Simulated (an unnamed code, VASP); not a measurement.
# CsCaF3 (CsCaF3 (Pm-3m)) in two plane-wave programs, part 2 of 2

Wanted: the spread between two codes on one cell, functional and k mesh.

VASP 6.6.1 and the unnamed code.

So far. Step 2 (VASP: single point, PBEsol): The run ends at a pressure of -5.82 GPa.

**3. The unnamed code: single point, PBEsol**

Level of this step: the unnamed code beside VASP: Kohn-Sham DFT, plane waves, PBEsol (unnamed code).

The unnamed code runs on its default PAW (the set named soft_2) files.

The same cell, functional, mesh and smearing now go to the unnamed code, which takes its cutoff from its data sets.

File input.yaml:

```yaml
crystal:
  lattice:
    - [8.9723027924, 4.4861513962, 0.0]
    - [-8.9723027924, 8.9723027924, 0.0]
    - [0.0, 0.0, 8.9723027924]
  atoms:
    - { symbol: Cs, position: [0.0, 0.5, 0.0] }
    - { symbol: Cs, position: [0.0, 0.5, 0.5] }
    - { symbol: Cs, position: [0.3333333333, 0.8333333333, 0.0] }
    - { symbol: Cs, position: [0.3333333333, 0.8333333333, 0.5] }
    - { symbol: Cs, position: [0.0, 0.0, 0.0] }
    - { symbol: Cs, position: [0.0, 0.0, 0.5] }
    - { symbol: Cs, position: [0.3333333333, 0.3333333333, 0.0] }
    - { symbol: Cs, position: [0.3333333333, 0.3333333333, 0.5] }
    - { symbol: Cs, position: [0.6666666667, 0.6666666667, 0.0] }
    - { symbol: Cs, position: [0.6666666667, 0.6666666667, 0.5] }
    - { symbol: Cs, position: [0.6666666667, 0.1666666667, 0.0] }
    - { symbol: Cs, position: [0.6666666667, 0.1666666667, 0.5] }
    - { symbol: Ca, position: [0.3333333333, 0.5833333333, 0.25] }
    - { symbol: Ca, position: [0.3333333333, 0.5833333333, 0.75] }
    - { symbol: Ca, position: [0.6666666667, 0.9166666667, 0.25] }
    - { symbol: Ca, position: [0.6666666667, 0.9166666667, 0.75] }
    - { symbol: Ca, position: [0.3333333333, 0.0833333333, 0.25] }
    - { symbol: Ca, position: [0.3333333333, 0.0833333333, 0.75] }
    - { symbol: Ca, position: [0.6666666667, 0.4166666667, 0.25] }
    - { symbol: Ca, position: [0.6666666667, 0.4166666667, 0.75] }
    - { symbol: Ca, position: [0.0, 0.75, 0.25] }
    - { symbol: Ca, position: [0.0, 0.75, 0.75] }
    - { symbol: Ca, position: [0.0, 0.25, 0.25] }
    - { symbol: Ca, position: [0.0, 0.25, 0.75] }
    - { symbol: F, position: [0.1666666667, 0.6666666667, 0.25] }
    - { symbol: F, position: [0.1666666667, 0.6666666667, 0.75] }
    - { symbol: F, position: [0.5, 0.0, 0.25] }
    - { symbol: F, position: [0.5, 0.0, 0.75] }
    - { symbol: F, position: [0.1666666667, 0.1666666667, 0.25] }
    - { symbol: F, position: [0.1666666667, 0.1666666667, 0.75] }
    - { symbol: F, position: [0.5, 0.5, 0.25] }
    - { symbol: F, position: [0.5, 0.5, 0.75] }
    - { symbol: F, position: [0.8333333333, 0.8333333333, 0.25] }
    - { symbol: F, position: [0.8333333333, 0.8333333333, 0.75] }
    - { symbol: F, position: [0.8333333333, 0.3333333333, 0.25] }
    - { symbol: F, position: [0.8333333333, 0.3333333333, 0.75] }
    - { symbol: F, position: [0.1666666667, 0.4166666667, 0.25] }
    - { symbol: F, position: [0.1666666667, 0.4166666667, 0.75] }
    - { symbol: F, position: [0.5, 0.75, 0.25] }
    - { symbol: F, position: [0.5, 0.75, 0.75] }
    - { symbol: F, position: [0.1666666667, 0.9166666667, 0.25] }
    - { symbol: F, position: [0.1666666667, 0.9166666667, 0.75] }
    - { symbol: F, position: [0.5, 0.25, 0.25] }
    - { symbol: F, position: [0.5, 0.25, 0.75] }
    - { symbol: F, position: [0.8333333333, 0.5833333333, 0.25] }
    - { symbol: F, position: [0.8333333333, 0.5833333333, 0.75] }
    - { symbol: F, position: [0.8333333333, 0.0833333333, 0.25] }
    - { symbol: F, position: [0.8333333333, 0.0833333333, 0.75] }
    - { symbol: F, position: [0.3333333333, 0.5833333333, 0.0] }
    - { symbol: F, position: [0.3333333333, 0.5833333333, 0.5] }
    - { symbol: F, position: [0.6666666667, 0.9166666667, 0.0] }
    - { symbol: F, position: [0.6666666667, 0.9166666667, 0.5] }
    - { symbol: F, position: [0.3333333333, 0.0833333333, 0.0] }
    - { symbol: F, position: [0.3333333333, 0.0833333333, 0.5] }
    - { symbol: F, position: [0.6666666667, 0.4166666667, 0.0] }
    - { symbol: F, position: [0.6666666667, 0.4166666667, 0.5] }
    - { symbol: F, position: [0.0, 0.75, 0.0] }
    - { symbol: F, position: [0.0, 0.75, 0.5] }
    - { symbol: F, position: [0.0, 0.25, 0.0] }
    - { symbol: F, position: [0.0, 0.25, 0.5] }
hamiltonian:
  xc: pbesol
  pseudopotentials: { kind: paw }
kpoints:
  mp_grid: { grid: [1, 1, 2] }
scf:
  occupations: { method: gaussian, width: 0.05 }
  n_extra_bands: 19
output:
  forces: true
  stress: true
  eigenvalues: true
```

Run with:

```bash
$ dft run input.yaml --threads 8 --pin off --max-ram 18432MiB --backend cpu --events-out ev --progress --plain --runs-dir out
```

Numbers of over 12 decimals in the logs are rounded to 6 here.

The program printed:

```text
scf.n_extra_bands = 19 over 240 filled bands (N_el = 480.0): the run solves 259 bands
Engine: dft, aarch64-unknown-linux-gnu
Pseudopotentials: kind: paw
Pseudopotential: Cs, paw, valence charge 9, recommended cutoff 420 eV (normal), Cs.paw
Pseudopotential: Ca, paw, valence charge 10, recommended cutoff 420 eV (normal), Ca.paw
Pseudopotential: F, paw, valence charge 7, recommended cutoff 420 eV (normal), F.paw
Functional definition: PBEsol
  exchange = pbesol_x
  correlation = pbesol_c
Crystal: 60 atoms, lattice volume = 1083.435 Å³
Basis set: ecut = 420 eV, 21137 PW (Γ), exchange–correlation on 144×180×120 points (8 copies of the dense FFT grid, shifted against one another)
Bands: 259, of which v1, the nominal top of the filled ones, is band 240 counted from 1 (239 counted from 0)
Symmetry: 48 space group operations
Space group: Pm-3m (ITA 221), of the structure as read, at distance tolerance 1.0e-4 Å
k-points: 2
Non-local potential: Cs, projectors of the file, l = 0: 3, l = 1: 2, l = 2: 2, l = 3: 2
Non-local potential: Ca, projectors of the file, l = 0: 3, l = 1: 2, l = 2: 2
Non-local potential: F, projectors of the file, l = 0: 2, l = 1: 2, l = 2: 1
PAW form: soft (Blöchl's): semilocal exchange-correlation on the pseudo side does not see the compensation charge
PAW frozen core: Cs, regenerated for the run's functional, and the local potential with it (the file was generated under x = pbe(κ = 0.804, μ = 0.219515), c = pbe(β = 0.066725))
PAW frozen core: Ca, regenerated for the run's functional, and the local potential with it (the file was generated under x = pbe(κ = 0.804, μ = 0.219515), c = pbe(β = 0.066725))
PAW frozen core: F, regenerated for the run's functional, and the local potential with it (the file was generated under x = pbe(κ = 0.804, μ = 0.219515), c = pbe(β = 0.066725))
PAW one-centre angular grid: Cs, 194 points (default); XC on 64 Gauss nodes
PAW one-centre angular grid: Ca, 110 points (default); XC on 64 Gauss nodes
PAW one-centre angular grid: F, 110 points (default); XC on 64 Gauss nodes
Initial density: superposition of atomic densities (neutral atoms: chi_scale 0, normalization atom), corrected by the library's trained network
Initial wavefunctions: pseudopotential atomic-orbital guess
Functional: x = pbesol(κ = 0.804, μ = 0.123457), c = pbesol(β = 0.046)
SCF iter   1: F=—  HF=-117478.719205 eV  |F-HF|=—  |Δ(HF+E_count)|=         —  Δρ=1.20e-2  dr2=1.01e0  ethr=1.77e-3  ⟨swp⟩=14.5  Hψ=3468  notcnv=0
preconditioner: auto → Resta (q_TF=auto, 2.382 Å⁻¹)  ε∞=3.2  [insulator: Δε(μ)=6.964 eV  Ē_g=16.096 eV  σ=0.050 eV  W_gap=1.00  n_scr=252 (ndim 8)  ℏωp=24.1 eV  f_vac=0.022  D(μ)=0.00/eV (n_scr^D=0)  ε∞_Penn≈3.2]
SCF iter   2: F=—  HF=-117478.454688 eV  |F-HF|=—  |Δ(HF+E_count)|=   2.65e-1  Δρ=2.95e-3  dr2=4.15e-2  ethr=2.10e-4  ⟨swp⟩=2.5  Hψ=1109  notcnv=0  defer=24
SCF iter   3: F=—  HF=-117478.445966 eV  |F-HF|=—  |Δ(HF+E_count)|=   8.72e-3  Δρ=8.22e-4  dr2=5.54e-3  ethr=8.65e-6  ⟨swp⟩=2.0  Hψ=919  notcnv=0  defer=24
SCF iter   4: F=—  HF=-117478.447145 eV  |F-HF|=—  |Δ(HF+E_count)|=   1.18e-3  Δρ=1.53e-4  dr2=1.90e-4  ethr=1.15e-6  ⟨swp⟩=3.0  Hψ=972  notcnv=0  defer=24
SCF iter   5: F=—  HF=-117478.447167 eV  |F-HF|=—  |Δ(HF+E_count)|=   2.20e-5  Δρ=4.13e-5  dr2=1.14e-5  ethr=3.97e-8  ⟨swp⟩=2.0  Hψ=876  notcnv=0  defer=24
SCF iter   6: F=—  HF=-117478.453444 eV  |F-HF|=—  |Δ(HF+E_count)|=   6.28e-3  Δρ=2.72e-5  dr2=4.43e-6  ethr=2.37e-9  ⟨swp⟩=2.5  Hψ=973  notcnv=0  defer=24
SCF iter   7: F=—  HF=-117478.453445 eV  |F-HF|=—  |Δ(HF+E_count)|=   7.11e-7  Δρ=8.28e-6  dr2=3.89e-7  ethr=9.24e-10  ⟨swp⟩=2.0  Hψ=800  notcnv=0  defer=24
SCF iter   8: F=-117478.453445 eV  HF=-117478.453445 eV  |F-HF|=4.10e-9  |Δ(HF+E_count)|=   2.81e-7  Δρ=1.45e-6  dr2=1.39e-8  ethr=2.08e-11  ⟨swp⟩=11.0  Hψ=2422  notcnv=0
SCF 1 converged in 8 iterations: F = -117478.453445 eV  dr2 = 1.39e-8
  greatest PAW one-centre occupation: 0.996 electrons in one spin orbital (limit 2), on the Ca atom at site 23 (counted from 0), in its partial waves of l = 0
SCF converged after 8 iterations
Free energy (F): -117478.453445 eV
Harris-Foulkes:  -117478.453445 eV  (|F-HF|=4.10e-9)
Internal energy: -117478.453445 eV  (E = F + TS)
E sigma→0 (E₀):  -117478.453445 eV
Fermi energy:    6.305804 eV
--- Per-component energies (eV) ---
  E_band       = -2934.465860
  E_kinetic    = 12509.946101
  E_local      = -34204.649724  (includes V_loc(G=0)·N_el)
  E_nonlocal   = 3803.828713
  E_hartree    = 12810.237379
  E_xc         = -6571.026052
  E_vxc        = -7258.313589  (∫ρ·V_xc dr)
  E_paw        = -76813.778283  (= ΣΔE_a)
  E_vpaw       = -3405.831388  (= ΣTr[D̂ρ^β])
  E_aug_tail   = 0.073282  (compensation charges beyond the density's cutoff)
  E_ewald      = -29017.768250
  E_core_change = 4.683387  (= ΣΔE_core)
  E_smearing   = -0.000000  (= −TS)
  E_closure    = -0.000000  (closes the sum)
  Σ components = -117478.453445   (vs F -117478.453445, Δ=0.00e0)
--- Forces (eV/Å), atoms counted from 1 ---
  atom   1  Cs    -0.00000000     0.00000000    -0.00000000
  atom   2  Cs     0.00000000     0.00000000    -0.00000000
  atom   3  Cs    -0.00000000     0.00000000    -0.00000000
  atom   4  Cs     0.00000000     0.00000000     0.00000000
  atom   5  Cs    -0.00000000    -0.00000000    -0.00000000
  atom   6  Cs    -0.00000000    -0.00000000    -0.00000000
  atom   7  Cs     0.00000000     0.00000000    -0.00000000
  atom   8  Cs    -0.00000000    -0.00000000    -0.00000000
  atom   9  Cs     0.00000000    -0.00000000     0.00000000
  atom  10  Cs     0.00000000    -0.00000000     0.00000000
  atom  11  Cs     0.00000000     0.00000000     0.00000000
  atom  12  Cs    -0.00000000     0.00000000     0.00000000
  atom  13  Ca    -0.00000000     0.00000000     0.00000000
  atom  14  Ca    -0.00000000     0.00000000    -0.00000000
  atom  15  Ca    -0.00000000    -0.00000000     0.00000000
  atom  16  Ca    -0.00000000    -0.00000000    -0.00000000
  atom  17  Ca     0.00000000     0.00000000     0.00000000
  atom  18  Ca     0.00000000     0.00000000     0.00000000
  atom  19  Ca     0.00000000    -0.00000000    -0.00000000
  atom  20  Ca     0.00000000    -0.00000000    -0.00000000
  atom  21  Ca    -0.00000000     0.00000000     0.00000000
  atom  22  Ca    -0.00000000     0.00000000    -0.00000000
  atom  23  Ca     0.00000000     0.00000000     0.00000000
  atom  24  Ca    -0.00000000     0.00000000    -0.00000000
[...]
atom  53  F     -0.00000000     0.00000000     0.00000000
  atom  54  F     -0.00000000    -0.00000000    -0.00000000
  atom  55  F      0.00000000     0.00000000    -0.00000000
  atom  56  F     -0.00000000    -0.00000000     0.00000000
  atom  57  F      0.00000000    -0.00000000    -0.00000000
  atom  58  F      0.00000000    -0.00000000     0.00000000
  atom  59  F     -0.00000000    -0.00000000     0.00000000
  atom  60  F      0.00000000     0.00000000    -0.00000000
  max |Σ_I F_I| component: 8.99e-25 eV/Å
--- Stress (GPa, compression-positive) ---
        0.335911      -0.012755      -0.000000
       -0.012755       0.316891      -0.000000
       -0.000000      -0.000000       0.242015
  P = ⅓ Tr σ = 0.2983 GPa (2.983 kbar)
--- Band table (eV) ---
  k-point 0: bands = [... 236 lower, 2.7349, 2.7354, 2.7355, 2.7363, 9.8752, 10.8578, 10.8584, 11.2976, ... 15 higher]
  k-point 1: bands = [... 236 lower, 2.6537, 2.6537, 2.6537, 2.6537, 10.6899, 10.6899, 11.3032, 11.3032, ... 15 higher]
```

The job ended after 13 s (8 threads of Arm Neoverse N1, shared host; peak memory 3 GiB).

In the SCF lines HF is the Harris–Foulkes energy and dr2 the Hartree energy of the density residual, in eV; the loop may stop once dr2 is under the threshold and the program's other checks hold. Hψ counts applications of the Hamiltonian.

The run ends at a pressure of 0.30 GPa.

**4. Side by side**

Known differences besides the PAW data sets themselves: the data sets hold 480 valence electrons in the unnamed code (default PAW (the set named soft_2) files) and 456 in VASP; the cutoff is 420 eV in the unnamed code and 400 eV in VASP (PREC = Normal, projectors in real space); the unnamed code makes its cores anew for this functional, VASP keeps those of its PBE data sets; VASP leaves aspherical gradient terms in its spheres out (LASPH is not set), the unnamed code keeps them. Total energies have different zeros and are not compared.

Both answers:

```
              quantity  unnamed  VASP  difference
        pressure (GPa)    0.30  -5.82       +6.12
gap on the k mesh (eV)   7.139  7.141      -0.002
```

The unnamed code's pressure holds a Pulay correction of 0.43 GPa; VASP's holds none.

**5. Further runs**

The difference is large enough to ask for its cause, so further runs change the set-up of one program at a time, as the table lists.

```
                                                           run  difference in pressure (GPa)
                                                      as above                           6.1
cores kept as stored, as VASP does, whose cores stay as stored                           6.1
                   norm-conserving potentials (cutoff 1143 eV)                           5.9
```

Wall times of the further runs, in the table's order: the unnamed code 17 s and the unnamed code 70 s, on 8 threads of Arm Neoverse N1, shared host.

**6. Results**

- difference in pressure (single point, PBEsol): 6.1 GPa

In words: The difference in pressure is 6.1 GPa (single point, PBEsol), beyond the 1 GPa picked in this series as the mark of a large difference. For single point, PBEsol: no further run halves the difference in pressure; only the unnamed code's side was varied. 1 further run on this material is not shown. Differences of this kind measure data sets and numerical settings, not the functional's error against experiment.

[Lines on the potential files, build, host, timing and source positions are cut from VASP's logs without a mark.]

[Logs are printed without paths, hosts, clocks, repeated set-up lines and the standing remarks that a program may print on its own settings, such as how far it seeks lower states.]

[Hosts, paths, dates, database ids (printed as entryN), source tags and the programs' standing remarks are cut or masked in the printed files.]
